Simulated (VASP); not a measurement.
# SmIn3 (Pm-3m) in VASP: notebook

The runs below take SmIn3 through relaxation of cell and atoms, electric field gradients, single point, with PBE+D3+U, PBEsol, SCAN+rVV10+U.

Program: VASP 6.6.1. These are calculated values, not measurements. Logs are shortened: lines on timing, memory, paths and dates and some standing lists are left out, and cuts for length are marked.

### Step 1. The crystal as given

The structure is cubic, space group Pm-3m (No. 221). Conventional cell: a = 4.620 Å, b = 4.620 Å, c = 4.620 Å, α = 90.00°, β = 90.00°, γ = 90.00°. Sm (site symmetry m-3m) has 12 In at 3.27 Å as nearest neighbours. In (site symmetry 4/mmm) is surrounded by 4 Sm at 3.27 Å and 8 In at 3.27 Å.

### Step 2. Relaxation of cell and atoms, PBE+D3+U, collinear spin, ferromagnetic start

Contents of INCAR:

```
SYSTEM = SmIn3
  ALGO = Fast
  EDIFF = 1E-6
  EDIFFG = -0.01
  ENCUT = 600
  GGA = PE
  IBRION = 2
  ISIF = 3
  ISMEAR = 1
  ISPIN = 2
  IVDW = 11
  LASPH = .True.
  LCHARG = .False.
  LDAU = .True.
  LDAUJ = 0 0
  LDAUL = 3 -1
  LDAUPRINT = 1
  LDAUTYPE = 2
  LDAUU = 8 0
  LMAXMIX = 6
  LORBIT = 11
  LREAL = .False.
  LWAVE = .False.
  MAGMOM = 5 0 0 0
  NELM = 120
  NSW = 60
  PREC = Accurate
  SIGMA = 0.1
```

Contents of KPOINTS:

```
k-points
0
Gamma
  4 4 4
  0 0 0
```

Contents of POSCAR:

```
SmIn3
1.0
    4.6200000000      0.0000000000      0.0000000000
    0.0000000000      4.6200000000      0.0000000000
    0.0000000000      0.0000000000      4.6200000000
Sm In
1 3
Direct
    0.0000000000      0.0000000000      0.0000000000
    0.5000000000      0.5000000000      0.0000000000
    0.5000000000      0.0000000000      0.5000000000
    0.0000000000      0.5000000000      0.5000000000
```

Potentials or basis: VASP PAW PBE potentials, release 64 (Sm_3, In_d), 4f in core.

Started as:

```sh
> cat potpaw_PBE.64/Sm_3/POTCAR potpaw_PBE.64/In_d/POTCAR > POTCAR
> mpirun -np 1 vasp_std > vasp.out
```

OUTCAR:

```text
SYSTEM = SmIn3
   EDIFF = 1E-6
   EDIFFG = -0.01
   ENCUT = 600
   GGA = PE
   IBRION = 2
   ISIF = 3
   ISMEAR = 1
   ISPIN = 2
   IVDW = 11
   LASPH = .True.
   LORBIT = 11
   LREAL = .False.
   NELM = 120
   NSW = 60
   PREC = Accurate
 IVDW          = 11

 ion  position               nearest neighbor table
   1  0.000  0.000  0.000-   2 3.27   3 3.27   4 3.27   3 3.27   4 3.27   2 3.27   4 3.27   4 3.27
                             2 3.27   3 3.27   3 3.27   2 3.27
   2  0.500  0.500  0.000-   1 3.27   3 3.27   4 3.27   3 3.27   4 3.27   1 3.27   3 3.27   3 3.27
                             1 3.27   4 3.27   4 3.27   1 3.27
   3  0.500  0.000  0.500-   1 3.27   2 3.27   4 3.27   1 3.27   2 3.27   2 3.27   4 3.27   2 3.27
                             1 3.27   4 3.27   1 3.27   4 3.27
   4  0.000  0.500  0.500-   1 3.27   2 3.27   3 3.27   1 3.27   2 3.27   1 3.27   3 3.27   1 3.27
                             2 3.27   3 3.27   2 3.27   3 3.27

  LATTYP: Found a simple cubic cell.
 ALAT       =     4.6200000000

  Lattice vectors:

 A1 = (   4.6200000000,   0.0000000000,   0.0000000000)
 A2 = (   0.0000000000,   4.6200000000,   0.0000000000)
 A3 = (   0.0000000000,   0.0000000000,   4.6200000000)

Analysis of symmetry for initial positions (statically):
=====================================================================
 Subroutine PRICEL returns:
 Original cell was already a primitive cell.

 Routine SETGRP: Setting up the symmetry group for a
 simple cubic supercell.

 Subroutine GETGRP returns: Found 48 space group operations
 (whereof 48 operations were pure point group operations)
 out of a pool of 48 trial point group operations.

The static configuration has the point symmetry O_h .

Analysis of symmetry for dynamics (positions and initial velocities):
[... 284 lines left out ...]
  o =  0.0000  v =  1.0000  0.0000  0.0000  0.0000  0.0000  0.0000  0.0000  0.0000  0.0000  0.0000  0.0000  0.0000  0.0000  0.0000      0.0000  0.0000  0.0000  0.0000  0.0000  0.0000  0.0000  0.0000  0.0000  0.0000  0.0000  0.0000  0.0000  0.0000
  o =  0.0000  v =  0.0000  1.0000  0.0000  0.0000  0.0000  0.0000  0.0000  0.0000  0.0000  0.0000  0.0000  0.0000  0.0000  0.0000      0.0000  0.0000  0.0000  0.0000  0.0000  0.0000  0.0000  0.0000  0.0000  0.0000  0.0000  0.0000  0.0000  0.0000
  o =  0.0000  v =  0.0000  0.0000  1.0000  0.0000  0.0000  0.0000  0.0000  0.0000  0.0000  0.0000  0.0000  0.0000  0.0000  0.0000      0.0000  0.0000  0.0000  0.0000  0.0000  0.0000  0.0000  0.0000  0.0000  0.0000  0.0000  0.0000  0.0000  0.0000
  o =  0.0000  v =  0.0000  0.0000  0.0000  1.0000  0.0000  0.0000  0.0000  0.0000  0.0000  0.0000  0.0000  0.0000  0.0000  0.0000      0.0000  0.0000  0.0000  0.0000  0.0000  0.0000  0.0000  0.0000  0.0000  0.0000  0.0000  0.0000  0.0000  0.0000
  o =  0.0000  v =  0.0000  0.0000  0.0000  0.0000  1.0000  0.0000  0.0000  0.0000  0.0000  0.0000  0.0000  0.0000  0.0000  0.0000      0.0000  0.0000  0.0000  0.0000  0.0000  0.0000  0.0000  0.0000  0.0000  0.0000  0.0000  0.0000  0.0000  0.0000
  o =  0.0000  v =  0.0000  0.0000  0.0000  0.0000  0.0000  1.0000  0.0000  0.0000  0.0000  0.0000  0.0000  0.0000  0.0000  0.0000      0.0000  0.0000  0.0000  0.0000  0.0000  0.0000  0.0000  0.0000  0.0000  0.0000  0.0000  0.0000  0.0000  0.0000
  o =  0.0000  v =  0.0000  0.0000  0.0000  0.0000  0.0000  0.0000  1.0000  0.0000  0.0000  0.0000  0.0000  0.0000  0.0000  0.0000      0.0000  0.0000  0.0000  0.0000  0.0000  0.0000  0.0000  0.0000  0.0000  0.0000  0.0000  0.0000  0.0000  0.0000
  o =  0.0000  v =  0.0000  0.0000  0.0000  0.0000  0.0000  0.0000  0.0000  1.0000  0.0000  0.0000  0.0000  0.0000  0.0000  0.0000      0.0000  0.0000  0.0000  0.0000  0.0000  0.0000  0.0000  0.0000  0.0000  0.0000  0.0000  0.0000  0.0000  0.0000
  o =  0.0000  v =  0.0000  0.0000  0.0000  0.0000  0.0000  0.0000  0.0000  0.0000  1.0000  0.0000  0.0000  0.0000  0.0000  0.0000      0.0000  0.0000  0.0000  0.0000  0.0000  0.0000  0.0000  0.0000  0.0000  0.0000  0.0000  0.0000  0.0000  0.0000
  o =  0.0000  v =  0.0000  0.0000  0.0000  0.0000  0.0000  0.0000  0.0000  0.0000  0.0000  1.0000  0.0000  0.0000  0.0000  0.0000      0.0000  0.0000  0.0000  0.0000  0.0000  0.0000  0.0000  0.0000  0.0000  0.0000  0.0000  0.0000  0.0000  0.0000
  o =  0.0000  v =  0.0000  0.0000  0.0000  0.0000  0.0000  0.0000  0.0000  0.0000  0.0000  0.0000  1.0000  0.0000  0.0000  0.0000      0.0000  0.0000  0.0000  0.0000  0.0000  0.0000  0.0000  0.0000  0.0000  0.0000  0.0000  0.0000  0.0000  0.0000
  o =  0.0000  v =  0.0000  0.0000  0.0000  0.0000  0.0000  0.0000  0.0000  0.0000  0.0000  0.0000  0.0000  1.0000  0.0000  0.0000      0.0000  0.0000  0.0000  0.0000  0.0000  0.0000  0.0000  0.0000  0.0000  0.0000  0.0000  0.0000  0.0000  0.0000
  o =  0.0000  v =  0.0000  0.0000  0.0000  0.0000  0.0000  0.0000  0.0000  0.0000  0.0000  0.0000  0.0000  0.0000  1.0000  0.0000      0.0000  0.0000  0.0000  0.0000  0.0000  0.0000  0.0000  0.0000  0.0000  0.0000  0.0000  0.0000  0.0000  0.0000
  o =  0.0000  v =  0.0000  0.0000  0.0000  0.0000  0.0000  0.0000  0.0000  0.0000  0.0000  0.0000  0.0000  0.0000  0.0000  1.0000      0.0000  0.0000  0.0000  0.0000  0.0000  0.0000  0.0000  0.0000  0.0000  0.0000  0.0000  0.0000  0.0000  0.0000

 number of electron      50.0000007 magnetization       0.0000056

 Free energy of the ion-electron system (eV)
  ---------------------------------------------------
  ext. energy  EPLUGINS =         0.00000000
  ---------------------------------------------------
  free energy    TOTEN  =       -14.19240054 eV

  energy without entropy =      -14.18833963  energy(sigma->0) =      -14.19104690

 E-fermi :   7.2542     XC(G=0): -10.6163

 val. band max:        7.1204396368   @ k =   0.2500   0.0000   0.0000
 cond. band min:       7.2734618026   @ k =   0.5000   0.2500   0.0000
 fundamental gap:      0.1530221657
 Fermi energy:         7.2542384445

 spin component 1

 k-point     1 :       0.0000    0.0000    0.0000
  band No.  band energies     occupation
      1     -34.0015      1.00000
      2     -13.4578      1.00000
      3     -13.4578      1.00000
      4     -13.4578      1.00000
      5      -7.5811      1.00000
      6      -7.5811      1.00000
[... 349 lines left out ...]
     32      11.6764      0.00000
     33      15.5148      0.00000
 Fermi energy:         7.2542384445

 spin component 2

 k-point     1 :       0.0000    0.0000    0.0000
  band No.  band energies     occupation
      1     -34.0015      1.00000
      2     -13.4578      1.00000
      3     -13.4578      1.00000
      4     -13.4578      1.00000
      5      -7.5811      1.00000
      6      -7.5811      1.00000
[... 384 lines left out ...]
  FREE ENERGIE OF THE ION-ELECTRON SYSTEM (eV)
  ---------------------------------------------------
  free  energy   TOTEN  =       -15.3229674110 eV

  energy  without entropy=      -15.3189064977  energy(sigma->0) =      -15.32161377

 reached required accuracy - stopping structural energy minimisation

 total charge

# of ion       s       p       d       tot
------------------------------------------
    1        2.131   5.919   1.019   9.070
    2        0.937   0.650   9.843  11.430
    3        0.937   0.650   9.843  11.430
    4        0.937   0.650   9.843  11.430
--------------------------------------------------
tot          4.944   7.868  30.549  43.360

 magnetization (x)

# of ion       s       p       d       tot
------------------------------------------
    1        0.000   0.000   0.000   0.000
    2       -0.000   0.000   0.000  -0.000
    3       -0.000   0.000   0.000  -0.000
    4       -0.000   0.000   0.000  -0.000
--------------------------------------------------
tot         -0.000   0.000   0.000   0.000
```

OSZICAR:

```text
N       E                     dE             d eps       ncg     rms          rms(c)
DAV:   1     0.510443761186E+03    0.51044E+03   -0.25224E+04  1320   0.217E+03
DAV:   2     0.340332733958E+02   -0.47641E+03   -0.46431E+03  1320   0.500E+02
[... 34 lines left out ...]
RMM:   4    -0.141923761599E+02   -0.94188E-04   -0.17197E-03  1529   0.321E-01    0.659E-02
RMM:   5    -0.141923922218E+02   -0.16062E-04   -0.21640E-04  1618   0.119E-01    0.813E-02
RMM:   6    -0.141923975359E+02   -0.53141E-05   -0.45552E-05  1624   0.535E-02    0.113E-01
RMM:   7    -0.141924059621E+02   -0.84262E-05   -0.12820E-04  1390   0.878E-02    0.335E-02
RMM:   8    -0.141924010729E+02    0.48892E-05   -0.83163E-06  1189   0.247E-02    0.193E-02
RMM:   9    -0.141923998332E+02    0.12397E-05   -0.45113E-06  1091   0.136E-02    0.809E-03
RMM:  10    -0.141924005393E+02   -0.70615E-06   -0.13074E-06   825   0.824E-03
   3 F= -.15322967E+02 E0= -.15321614E+02  d E =-.797363E-02  mag=     0.0000
```

Wall time 1.8 min (1 thread of Intel Xeon 6975P-C (Granite Rapids), shared host); peak memory 0.32 GiB.

These settings aren't checked as converged (typed here: k = 4 × 4 × 4): the numbers below hold their error.

What came out:

* Free energy: -15.3230 eV
* Relaxed volume: 25.17 Å³/atom
* Relaxed cell: a = 4.652 Å, b = 4.652 Å, c = 4.652 Å, α = 90.00°, β = 90.00°, γ = 90.00°
* Space group after relaxing (to 0.05 Å): Pm-3m (No. 221)
* Energy gained by relaxing: 2.0 meV/atom
* Ionic steps: 3
* Pressure after relaxing: 0.0 GPa
* Band gap on the k mesh: none (metal or under the smearing width)
* Net moment: 0.00 μB per cell
* Valence electrons inside the program's atomic spheres: Sm 9.07; In 11.43
* Dispersion energy per atom: -0.283 eV

Caveat: the magnetic or orbital state may not be the lowest; U is put on an f shell that these potentials keep in the core, so it has next to no effect; spin-orbit coupling is left out, which moves the levels of the heavy elements; the 4f electrons are frozen in the core as for a trivalent ion, so they carry no moment and show no levels; pairwise dispersion overbinds metals, which lowers pressure and volume.

[end of part 1 of 2]
